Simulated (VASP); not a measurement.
# NbRu: convergence, energy at fixed spin moment

NbRu, Pm-3m (no. 221), 2 atoms in the cell. LDA, fixed spin moment; PAW potentials Ru_pv, Nb_sv (LDA set). VASP 6.6.1.

Wanted: energies at fixed moments within 2 meV/atom; moment left free within 0.06 muB per cell.

Volume against the source cell: 1.

POSCAR:
```
NbRu
1.0
    3.1840000000      0.0000000000      0.0000000000
    0.0000000000      3.1840000000      0.0000000000
    0.0000000000      0.0000000000      3.1840000000
Ru Nb
1 1
Direct
    0.5000000000      0.5000000000      0.5000000000
    0.0000000000      0.0000000000      0.0000000000
```

The series start from Electronic algorithm: Normal; Cutoff (eV): 430; k-point spacing (1/Å): 0.22; Smearing: MP 0.1. Each series keeps the choices made before it, and each single choice may use up half of a tolerance. Times cover all steps of a run.

## Electronic algorithm

| Electronic algorithm | Energies at fixed moments, largest deviation (meV/atom) | Moment left free (muB per cell) | Time (s) |
|---|---|---|---|
| Normal | 0.0 | 0.000 | 78 |
| Fast | 0.0 | 0.000 | 166 |

## Cutoff (eV)

| Cutoff (eV) | Energies at fixed moments, largest deviation (meV/atom) | Moment left free (muB per cell) | Time (s) |
|---|---|---|---|
| 300 | 0.5 | 0.000 | 60 |
| 360 | 0.3 | 0.000 | 70 |
| 430 | 0.2 | 0.000 | 78 |
| 520 | 0.0 | 0.000 | 76 |
| 600 (reference) | 0.0 | 0.000 | 126 |

## k-point spacing (1/Å)

| k-point spacing (1/Å) | Energies at fixed moments, largest deviation (meV/atom) | Moment left free (muB per cell) | Time (s) |
|---|---|---|---|
| 0.4 | 52.7 | 0.213 | 28 |
| 0.3 | 28.2 | 0.000 | 40 |
| 0.22 | 7.0 | 0.000 | 60 |
| 0.16 | 2.8 | 0.000 | 118 |
| 0.12 (reference) | 0.0 | 0.001 | 222 |

## Smearing

| Smearing | Energies at fixed moments, largest deviation (meV/atom) | Moment left free (muB per cell) | Time (s) |
|---|---|---|---|
| MP 0.2 | 1.2 | 0.000 | 299 |
| MP 0.1 | 0.9 | 0.001 | 222 |
| MP 0.05 | 0.8 | 0.000 | 273 |
| tetrahedron (reference) | 0.0 | 0.000 | 265 |

## Question

The rows run from the loosest to the tightest (no order: electronic algorithm). For each series: choose the loosest value from which every tighter one stays within half of the tolerance; where there is no order, keep the first row unless others stay within half of the tolerance and take at least 30 % less time, and then take the fastest.

## Answer

- Electronic algorithm: Normal
- Cutoff (eV): 300
- k-point spacing (1/Å): 0.12, the tightest run, since the next looser one is off by more than half of the tolerance (convergence isn't shown beyond it)
- Smearing: MP 0.1

## All choices together

| Input | Energies at fixed moments, largest deviation (meV/atom) | Moment left free (muB per cell) | Time (s) |
|---|---|---|---|
| default cutoff, precision and threshold on a coarse mesh (naive) | 79.2 | 0.048 | 15 |
| chosen settings | 1.2 | 0.001 | 222 |
| reference settings throughout | 0.0 | 0.000 | 553 |

The chosen settings stay within the tolerance of the reference run, but the reference itself isn't shown to be converged in: k-point spacing (1/Å).

Values of the reference run: Energies at fixed moments: 0, 4.975, 39.55, 146.6, 322.1, 531.4 meV/atom, against the smallest moment.

## The input

INCAR.step1:
```
SYSTEM = NbRu
PREC = Accurate
ENCUT = 300
EDIFF = 1E-7
NELM = 200
ALGO = Normal
ISMEAR = 1
SIGMA = 0.1
LREAL = .FALSE.
LASPH = .TRUE.
LMAXMIX = 4
LORBIT = 11
LWAVE = .FALSE.
LCHARG = .FALSE.
GGA = CA
VOSKOWN = 1
ISPIN = 2
ISIF = 2
NUPDOWN = 0.0
MAGMOM = 0 0
```

INCAR.step2, as INCAR.step1 but for:
```
- NUPDOWN = 0.0
- MAGMOM = 0 0
+ NUPDOWN = 0.47
+ MAGMOM = 0.234 0.234
```

INCAR.step3 to INCAR.step6 change the same tags again: MAGMOM = 0.468 0.468, 0.702 0.702, 0.936 0.936, 1.17 1.17; NUPDOWN = 0.94, 1.4, 1.87, 2.34.

INCAR.step7, as INCAR.step6 but for:
```
- NUPDOWN = 2.34
```

KPOINTS:
```
Automatic mesh
0
Gamma
  17 17 17
  0 0 0
```

Commands (each step's output is kept before the next begins):
```
cat potpaw_LDA.64/Ru_pv/POTCAR potpaw_LDA.64/Nb_sv/POTCAR > POTCAR
cp INCAR.step1 INCAR
mpirun -np 4 vasp_std > vasp.out
rm WAVECAR CHG
cp INCAR.step2 INCAR
mpirun -np 4 vasp_std > vasp.out
rm WAVECAR CHG
cp INCAR.step3 INCAR
mpirun -np 4 vasp_std > vasp.out
rm WAVECAR CHG
cp INCAR.step4 INCAR
mpirun -np 4 vasp_std > vasp.out
rm WAVECAR CHG
cp INCAR.step5 INCAR
mpirun -np 4 vasp_std > vasp.out
rm WAVECAR CHG
cp INCAR.step6 INCAR
mpirun -np 4 vasp_std > vasp.out
rm WAVECAR CHG
cp INCAR.step7 INCAR
mpirun -np 4 vasp_std > vasp.out
```

Limits: Only the total moment is fixed, so points can lie on different arrangements of the site moments.

The chosen input took VASP 6.6.1 222 s on 4 cores (Intel Xeon Platinum 8488C (Sapphire Rapids)), a shared host.

## An input that fails: moment fixed beyond the electrons at hand

It ran out of time.

Changes against the starting input:
```
(step 2)
- NELM = 200
- NUPDOWN = 0.47
+ NELM = 50
+ NUPDOWN = 37
```
